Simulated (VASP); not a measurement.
# LiPb (Pm-3m) in VASP: a series of runs

Runs on LiPb. Level: PBEsol. Tasks: single point.

Everything below comes from runs of VASP 6.6.1. Logs are shortened: lines on timing, memory, paths and dates and some standing lists are left out, and cuts for length are marked.

## Step 1: The cell of the first run

It takes space group Pm-3m (No. 221, cubic). The conventional cell has a = 3.522 Å, b = 3.522 Å, c = 3.522 Å, α = 90.00°, β = 90.00°, γ = 90.00°. Li (site symmetry m-3m) has 8 Pb at 3.05 Å and 6 Li at 3.52 Å within 4.0 Å. Pb (site symmetry m-3m) has 8 Li at 3.05 Å and 6 Pb at 3.52 Å within 4.0 Å.

## Step 2: Single point, PBEsol

INCAR

```
PREC = Accurate
ENCUT = 520
EDIFF = 1E-7
ISMEAR = 0
SIGMA = 0.15
LREAL = False
LASPH = True
NELM = 100
ALGO = Normal
ISIF = 2
LWAVE = False
LCHARG = True
GGA = PS
LELF = True
LVHAR = True
NBANDS = 16
```

KPOINTS

```
regular mesh
0
Gamma
  14 14 14
```

POSCAR

```
LiPb
1.0
    3.5220000000      0.0000000000      0.0000000000
    0.0000000000      3.5220000000      0.0000000000
    0.0000000000      0.0000000000      3.5220000000
Li Pb
1 1
Direct
    0.5000000000      0.5000000000      0.5000000000
    0.0000000000      0.0000000000      0.0000000000
```

Potentials or basis: VASP PAW PBE potentials, release 64 (Li_sv, Pb_d).

Command:

```sh
$ cat potpaw_PBE.64/Li_sv/POTCAR potpaw_PBE.64/Pb_d/POTCAR > POTCAR
$ mpirun -np 1 vasp_std > vasp.out
```

OUTCAR:

```text
PREC = Accurate
   ENCUT = 520
   EDIFF = 1E-7
   ISMEAR = 0
   LREAL = False
   LASPH = True
   NELM = 100
   ISIF = 2
   GGA = PS

 ion  position               nearest neighbor table
   1  0.500  0.500  0.500-   2 3.05   2 3.05   2 3.05   2 3.05   2 3.05   2 3.05   2 3.05   2 3.05

   2  0.000  0.000  0.000-   1 3.05   1 3.05   1 3.05   1 3.05   1 3.05   1 3.05   1 3.05   1 3.05

  LATTYP: Found a simple cubic cell.
 ALAT       =     3.5220000000

  Lattice vectors:

 A1 = (   3.5220000000,   0.0000000000,   0.0000000000)
 A2 = (   0.0000000000,   3.5220000000,   0.0000000000)
 A3 = (   0.0000000000,   0.0000000000,   3.5220000000)

Analysis of symmetry for initial positions (statically):
=====================================================================
 Subroutine PRICEL returns:
 Original cell was already a primitive cell.

 Routine SETGRP: Setting up the symmetry group for a
 simple cubic supercell.

 Subroutine GETGRP returns: Found 48 space group operations
 (whereof 48 operations were pure point group operations)
 out of a pool of 48 trial point group operations.

The static configuration has the point symmetry O_h .

Analysis of symmetry for dynamics (positions and initial velocities):
=====================================================================
 Subroutine PRICEL returns:
 Original cell was already a primitive cell.

 Routine SETGRP: Setting up the symmetry group for a
 simple cubic supercell.

 Subroutine GETGRP returns: Found 48 space group operations
 (whereof 48 operations were pure point group operations)
 out of a pool of 48 trial point group operations.

The dynamic configuration has the point symmetry O_h .

 Subroutine INISYM returns: Found 48 space group operations
 (whereof 48 operations are pure point group operations),
 and found     1 'primitive' translations

----------------------------------------------------------------------------------------

                                     Primitive cell

  volume of cell :      43.6886

  direct lattice vectors                    reciprocal lattice vectors
     3.522000000  0.000000000  0.000000000     0.283929585  0.000000000  0.000000000
     0.000000000  3.522000000  0.000000000     0.000000000  0.283929585  0.000000000
     0.000000000  0.000000000  3.522000000     0.000000000  0.000000000  0.283929585

  length of vectors
     3.522000000  3.522000000  3.522000000     0.283929585  0.283929585  0.283929585

  position of ions in fractional coordinates (direct lattice)
     0.500000000  0.500000000  0.500000000
     0.000000000  0.000000000  0.000000000

  ion indices of the primitive-cell ions
   primitive index   ion index
                 1           1
                 2           2

----------------------------------------------------------------------------------------

 KPOINTS: regular mesh

Automatic generation of k-mesh.
 Grid dimensions read from file:
 generate k-points for:   14   14   14

 Generating k-lattice:

  Cartesian coordinates                     Fractional coordinates (reciprocal lattice)
     0.020280685  0.000000000  0.000000000     0.071428571  0.000000000  0.000000000
     0.000000000  0.020280685  0.000000000     0.000000000  0.071428571  0.000000000
     0.000000000  0.000000000  0.020280685     0.000000000  0.000000000  0.071428571

  Length of vectors
     0.020280685  0.020280685  0.020280685

  Shift w.r.t. Gamma in fractional coordinates (k-lattice)
     0.000000000  0.000000000  0.000000000

 Subroutine IBZKPT returns following result:
 ===========================================

 Found    120 irreducible k-points:

 Following reciprocal coordinates:
            Coordinates               Weight
  0.000000  0.000000  0.000000      1.000000
  0.071429  0.000000  0.000000      6.000000
  0.142857  0.000000  0.000000      6.000000
  0.214286  0.000000  0.000000      6.000000
  0.285714  0.000000  0.000000      6.000000
  0.357143  0.000000  0.000000      6.000000
[... 16 lines left out ...]
  0.285714  0.214286  0.000000     24.000000
  0.357143  0.214286  0.000000     24.000000
 [... further k-points ...]
   k-points           NKPTS =    120   k-points in BZ     NKDIM =    120   number of bands    NBANDS=     16
   number of dos      NEDOS =    301   number of ions     NIONS =      2
   total plane-waves  NPLWV =  21952
   dimension x,y,z NGX =    28 NGY =   28 NGZ =   28
   dimension x,y,z NGXF=    56 NGYF=   56 NGZF=   56
   ions per type =               1   1
   NGX,Y,Z   is equivalent  to a cutoff of  13.22, 13.22, 13.22 a.u.
   NGXF,Y,Z  is equivalent  to a cutoff of  26.43, 26.43, 26.43 a.u.
 SYSTEM =  unknown system
   PREC   = accura    normal or accurate (medium, high low for compatibility)
   ISTART =      0    job   : 0-new  1-cont  2-samecut
   ICHARG =      2    charge: 1-file 2-atom 10-const
   ISPIN  =      1    spin polarized calculation?
   LNONCOLLINEAR =      F non collinear calculations
   LSORBIT =      F    spin-orbit coupling
   LASPH  =      T    aspherical Exc in radial PAW
   ENCUT  =  520.0 eV  38.22 Ry    6.18 a.u.   6.55  6.55  6.55*2*pi/ulx,y,z
   NELM   =    100;   NELMIN=  2; NELMDL= -5     # of ELM steps
   EDIFF  = 0.1E-06   stopping-criterion for ELM
   LREAL  =      F    real-space projection
   EDIFFG = 0.1E-05   stopping-criterion for IOM
   NSW    =      0    number of steps for IOM
   IBRION =     -1    ionic relax: 0-MD 1-quasi-New 2-CG
   NFREE  =      0    steps in history (QN), initial steepest desc. (CG)
   ISIF   =      2    stress and relaxation
   ISYM   =      2    0-nonsym 1-usesym 2-fastsym
   POTIM  = 0.5000    time-step for ionic-motion
   TEBEG  =    0.0;   TEEND  =   0.0 temperature during run
   PSTRESS=    0.0 pullay stress
   NELECT =      17.0000    total number of electrons
   NUPDOWN=      -1.0000    fix difference up-down
   EMIN   =  10.00;   EMAX   =-10.00  energy-range for DOS
   EFERMI =   0.00;   METHOD = LEGACY
   ISMEAR =     0;   SIGMA  =   0.15  broadening in eV -4-tet -1-fermi 0-gaus
   EFERMI_NEDOS =   21; number of points for ismear=-14 and -15
   IALGO  =     38    algorithm
   IMIX   =      4    mixing-type and parameters
     AMIX     =   0.40;   BMIX     =  1.00
     AMIX_MAG =   1.60;   BMIX_MAG =  1.00
  volume/ion in A,a.u.               =      21.84       147.41
  Fermi-wavevector in a.u.,A,eV,Ry     =   1.195185  2.258572 19.435475  1.428467
  Thomas-Fermi vector in A             =   2.331157
   LORBIT       =      0    0 simple, 1 ext, 2 COOP (PROOUT), +10 PAW based schemes
   GGA     = PS    functional components
   LHFCALC =     F    Hartree Fock is set to
   AEXX    =    0.0000 exact exchange contribution
   IVDW    =     0    specifies the selected vdW correction
   LEPSILON=     F    determine dielectric tensor
   LRPA    =     F    only Hartree local field effects (RPA)
 non-spin polarized calculation
 Gauss-broadening in eV      SIGMA  =   0.15
  energy-cutoff  :      520.00
  volume of cell :       43.69
 maximum number of plane-waves:      1208
 NGX is ok and might be reduce to    28
   NGX = 13   NGY = 13   NGZ = 13

 number of electron      17.0000015 magnetization

 Free energy of the ion-electron system (eV)
  ---------------------------------------------------
  ext. energy  EPLUGINS =         0.00000000
  ---------------------------------------------------
  free energy    TOTEN  =        -6.56231261 eV

  energy without entropy =       -6.55474551  energy(sigma->0) =       -6.55852906

 E-fermi :   5.5229     XC(G=0):  -9.6272

 val. band max:        5.4959169631   @ k =   0.2857   0.2143   0.0000
 cond. band min:       5.5502584241   @ k =   0.4286   0.2857   0.2857
 fundamental gap:      0.0543414611
 Fermi energy:         5.5229412307

 k-point     1 :       0.0000    0.0000    0.0000
  band No.  band energies     occupation
      1     -40.4453      2.00000
      2     -11.2916      2.00000
      3     -11.2916      2.00000
      4     -11.0338      2.00000
      5     -11.0338      2.00000
      6     -11.0338      2.00000
[... 8 lines left out ...]
     15      18.4188      0.00000
     16      18.4188      0.00000

 k-point     2 :       0.0714    0.0000    0.0000
  band No.  band energies     occupation
      1     -40.4453      2.00000
      2     -11.2908      2.00000
      3     -11.2802      2.00000
      4     -11.0379      2.00000
      5     -11.0379      2.00000
      6     -11.0335      2.00000
[... 8 lines left out ...]
     15      18.1161      0.00000
     16      18.1938      0.00000

 k-point     3 :       0.1429    0.0000    0.0000
  band No.  band energies     occupation
      1     -40.4450      2.00000
      2     -11.2887      2.00000
      3     -11.2485      2.00000
      4     -11.0492      2.00000
      5     -11.0492      2.00000
      6     -11.0325      2.00000
[... 8 lines left out ...]
     15      17.2835      0.00000
     16      17.6713      0.00000

 k-point     4 :       0.2143    0.0000    0.0000
  band No.  band energies     occupation
      1     -40.4447      2.00000
      2     -11.2856      2.00000
      3     -11.2028      2.00000
      4     -11.0656      2.00000
      5     -11.0656      2.00000
      6     -11.0310      2.00000
[... 8 lines left out ...]
     15      16.2010      0.00000
     16      17.2238      0.00000
[... 324 lines left out ...]
 k-point    22 :       0.2143    0.2143    0.0000
  band No.  band energies     occupation
      1     -40.4442      2.00000
      2     -11.2406      2.00000
      3     -11.1499      2.00000
      4     -11.1013      2.00000
      5     -11.0634      2.00000
      6     -11.0610      2.00000
[... 8 lines left out ...]
     15      16.4374      0.00000
     16      16.5895      0.00000

 k-point    23 :       0.2857    0.2143    0.0000
  band No.  band energies     occupation
      1     -40.4439      2.00000
      2     -11.2301      2.00000
      3     -11.1215      2.00000
      4     -11.1046      2.00000
      5     -11.0800      2.00000
      6     -11.0602      2.00000
[... 8 lines left out ...]
     15      16.4223      0.00000
     16      18.1629      0.00000

 k-point    24 :       0.3571    0.2143    0.0000
  band No.  band energies     occupation
      1     -40.4436      2.00000
      2     -11.2238      2.00000
      3     -11.1397      2.00000
      4     -11.0959      2.00000
      5     -11.0608      2.00000
      6     -11.0585      2.00000
[... 8 lines left out ...]
     15      16.8600      0.00000
     16      18.9994      0.00000

 [... further k-points ...]

------------------------ aborting loop because EDIFF is reached ----------------------------------------

  FORCE on cell =-STRESS in cart. coord.  units (eV):
  Direction    XX          YY          ZZ          XY          YZ          ZX
  --------------------------------------------------------------------------------------
  -------------------------------------------------------------------------------------
  Total       -0.1073218     -0.1073218     -0.1073218      0.0000000      0.0000000     -0.0000000
  in kB       -3.9357766     -3.9357766     -3.9357766      0.0000000      0.0000000     -0.0000000
  external PRESSURE =      -3.9357766 kB  Pullay stress =       0.0000000 kB

 VOLUME and BASIS-vectors are now :
 -----------------------------------------------------------------------------
  energy-cutoff  :      520.00
  volume of cell :       43.69
      direct lattice vectors                 reciprocal lattice vectors
     3.522000000  0.000000000  0.000000000     0.283929585  0.000000000  0.000000000
     0.000000000  3.522000000  0.000000000     0.000000000  0.283929585  0.000000000
     0.000000000  0.000000000  3.522000000     0.000000000  0.000000000  0.283929585

 POSITION                                       TOTAL-FORCE (eV/Angst)
 -----------------------------------------------------------------------------------
      1.76100      1.76100      1.76100         0.000000      0.000000      0.000000
      0.00000      0.00000      0.00000         0.000000      0.000000      0.000000
 -----------------------------------------------------------------------------------
    total drift:                                0.000000      0.000000      0.000000

  FREE ENERGIE OF THE ION-ELECTRON SYSTEM (eV)
  ---------------------------------------------------
  free  energy   TOTEN  =        -6.5623126105 eV

  energy  without entropy=       -6.5547455107  energy(sigma->0) =       -6.55852906
```

It took 2.2 min on 1 thread of AMD EPYC 7R43 (Zen 3), shared host; peak memory 0.18 GiB.

What came out:

```yaml
Free_energy: -6.5623 eV
Band_gap_on_the_k_mesh: zero (an odd number of electrons rules out a gap without spin polarisation)
```

Levels at points of the mesh, in eV from the Fermi level:
```tsv
k point	band 7	band 8	band 9	band 10	band 11	band 12
(0.00, 0.00, 0.00)	-10.57	2.31	2.31	2.31	5.60	6.50
(0.50, 0.00, 0.00)	-9.02	-4.01	4.67	4.67	6.04	7.39
(0.50, 0.50, 0.00)	-7.30	-2.79	-2.79	2.32	6.56	8.47
(0.50, 0.50, 0.50)	-5.70	-0.59	-0.59	-0.59	2.53	2.53
```

Caveat: the cutoff is under 1.25 times the usual one of these potentials, so pressure, stress and relaxed cells hold a basis-set (Pulay) error; the PAW data sets were made with another functional, which shifts forces and pressure a little; spin-orbit coupling is left out, which moves the levels of the heavy elements.

## Step 3: Single point, PBEsol

INCAR

```
SYSTEM = LiPb
  PREC = Accurate
  ENCUT = 520
  EDIFF = 1E-6
  ISMEAR = 0
  SIGMA = 0.15
  LREAL = .False.
  LASPH = .True.
  NELM = 60
  ALGO = Fast
  ISIF = 2
  LWAVE = .False.
  LCHARG = .False.
  GGA = PS
  NBANDS = 16
```

KPOINTS

```
regular mesh
0
Gamma
  16 16 16
  0 0 0
```

POSCAR is that of step 2.

Potentials or basis: VASP PAW PBE potentials, release 64 (Li_sv, Pb_d).

Command:

```sh
$ cat potpaw_PBE.64/Li_sv/POTCAR potpaw_PBE.64/Pb_d/POTCAR > POTCAR
$ mpirun -np 1 vasp_std > vasp.out
```

OUTCAR:

```text
SYSTEM = LiPb
   PREC = Accurate
   ENCUT = 520
   EDIFF = 1E-6
   ISMEAR = 0
   LREAL = .False.
   LASPH = .True.
   NELM = 60
   ISIF = 2
   GGA = PS

 ion  position               nearest neighbor table
   1  0.500  0.500  0.500-   2 3.05   2 3.05   2 3.05   2 3.05   2 3.05   2 3.05   2 3.05   2 3.05

   2  0.000  0.000  0.000-   1 3.05   1 3.05   1 3.05   1 3.05   1 3.05   1 3.05   1 3.05   1 3.05

  LATTYP: Found a simple cubic cell.
 ALAT       =     3.5220000000

  Lattice vectors:

 A1 = (   3.5220000000,   0.0000000000,   0.0000000000)
 A2 = (   0.0000000000,   3.5220000000,   0.0000000000)
 A3 = (   0.0000000000,   0.0000000000,   3.5220000000)

Analysis of symmetry for initial positions (statically):
=====================================================================
 Subroutine PRICEL returns:
 Original cell was already a primitive cell.

 Routine SETGRP: Setting up the symmetry group for a
 simple cubic supercell.

 Subroutine GETGRP returns: Found 48 space group operations
 (whereof 48 operations were pure point group operations)
 out of a pool of 48 trial point group operations.

The static configuration has the point symmetry O_h .

Analysis of symmetry for dynamics (positions and initial velocities):
=====================================================================
 Subroutine PRICEL returns:
 Original cell was already a primitive cell.

 Routine SETGRP: Setting up the symmetry group for a
 simple cubic supercell.

 Subroutine GETGRP returns: Found 48 space group operations
 (whereof 48 operations were pure point group operations)
 out of a pool of 48 trial point group operations.

The dynamic configuration has the point symmetry O_h .

 Subroutine INISYM returns: Found 48 space group operations
 (whereof 48 operations are pure point group operations),
 and found     1 'primitive' translations

----------------------------------------------------------------------------------------

                                     Primitive cell

[... 112 lines left out ...]
  Fermi-wavevector in a.u.,A,eV,Ry     =   1.195185  2.258572 19.435475  1.428467
  Thomas-Fermi vector in A             =   2.331157
   LORBIT       =      0    0 simple, 1 ext, 2 COOP (PROOUT), +10 PAW based schemes
   GGA     = PS    functional components
   LHFCALC =     F    Hartree Fock is set to
   AEXX    =    0.0000 exact exchange contribution
   IVDW    =     0    specifies the selected vdW correction
   LEPSILON=     F    determine dielectric tensor
   LRPA    =     F    only Hartree local field effects (RPA)
 non-spin polarized calculation
 RMM-DIIS sequential band-by-band and
 Gauss-broadening in eV      SIGMA  =   0.15
  energy-cutoff  :      520.00
  volume of cell :       43.69
 maximum number of plane-waves:      1208
 NGX is ok and might be reduce to    28
   NGX = 13   NGY = 13   NGZ = 13

 number of electron      17.0000015 magnetization

 Free energy of the ion-electron system (eV)
  ---------------------------------------------------
  ext. energy  EPLUGINS =         0.00000000
  ---------------------------------------------------
  free energy    TOTEN  =        -6.55324216 eV

  energy without entropy =       -6.54471213  energy(sigma->0) =       -6.54897714

 E-fermi :   5.5248     XC(G=0):  -9.6273

 val. band max:        5.4964364507   @ k =   0.1875   0.1250   0.1250
 cond. band min:       5.5321125749   @ k =   0.4375   0.2500   0.0625
 fundamental gap:      0.0356761242
 Fermi energy:         5.5248437660

 k-point     1 :       0.0000    0.0000    0.0000
  band No.  band energies     occupation
      1     -40.4460      2.00000
      2     -11.2914      2.00000
      3     -11.2914      2.00000
      4     -11.0336      2.00000
      5     -11.0336      2.00000
      6     -11.0336      2.00000
[... 433 lines left out ...]
      3     -11.1307      2.00000
      4     -11.1132      2.00000
      5     -11.0502      2.00000
      6     -11.0378      2.00000
[... 8 lines left out ...]
     15      16.1491      0.00000
     16      16.2426      0.00000

 [... further k-points ...]

------------------------ aborting loop because EDIFF is reached ----------------------------------------

  FORCE on cell =-STRESS in cart. coord.  units (eV):
  Direction    XX          YY          ZZ          XY          YZ          ZX
  --------------------------------------------------------------------------------------
  -------------------------------------------------------------------------------------
  Total       -0.1199757     -0.1199757     -0.1199757      0.0000000      0.0000000     -0.0000000
  in kB       -4.3998311     -4.3998311     -4.3998311      0.0000000      0.0000000     -0.0000000
  external PRESSURE =      -4.3998311 kB  Pullay stress =       0.0000000 kB

 VOLUME and BASIS-vectors are now :
 -----------------------------------------------------------------------------
  energy-cutoff  :      520.00
  volume of cell :       43.69
      direct lattice vectors                 reciprocal lattice vectors
     3.522000000  0.000000000  0.000000000     0.283929585  0.000000000  0.000000000
     0.000000000  3.522000000  0.000000000     0.000000000  0.283929585  0.000000000
     0.000000000  0.000000000  3.522000000     0.000000000  0.000000000  0.283929585

 POSITION                                       TOTAL-FORCE (eV/Angst)
 -----------------------------------------------------------------------------------
      1.76100      1.76100      1.76100         0.000000      0.000000      0.000000
      0.00000      0.00000      0.00000         0.000000      0.000000      0.000000
 -----------------------------------------------------------------------------------
    total drift:                                0.000000      0.000000      0.000000

  FREE ENERGIE OF THE ION-ELECTRON SYSTEM (eV)
  ---------------------------------------------------
  free  energy   TOTEN  =        -6.5532421564 eV

  energy  without entropy=       -6.5447121325  energy(sigma->0) =       -6.54897714
```

It took 4.1 min on 1 thread of AMD EPYC 7R43 (Zen 3), shared host; peak memory 0.2 GiB.

What came out:

```
Free energy            : -6.5532 eV
Band gap on the k mesh : zero (an odd number of electrons rules out a gap without spin polarisation)
```

Caveat: the cutoff is under 1.25 times the usual one of these potentials, so pressure, stress and relaxed cells hold a basis-set (Pulay) error; the PAW data sets were made with another functional, which shifts forces and pressure a little; spin-orbit coupling is left out, which moves the levels of the heavy elements.
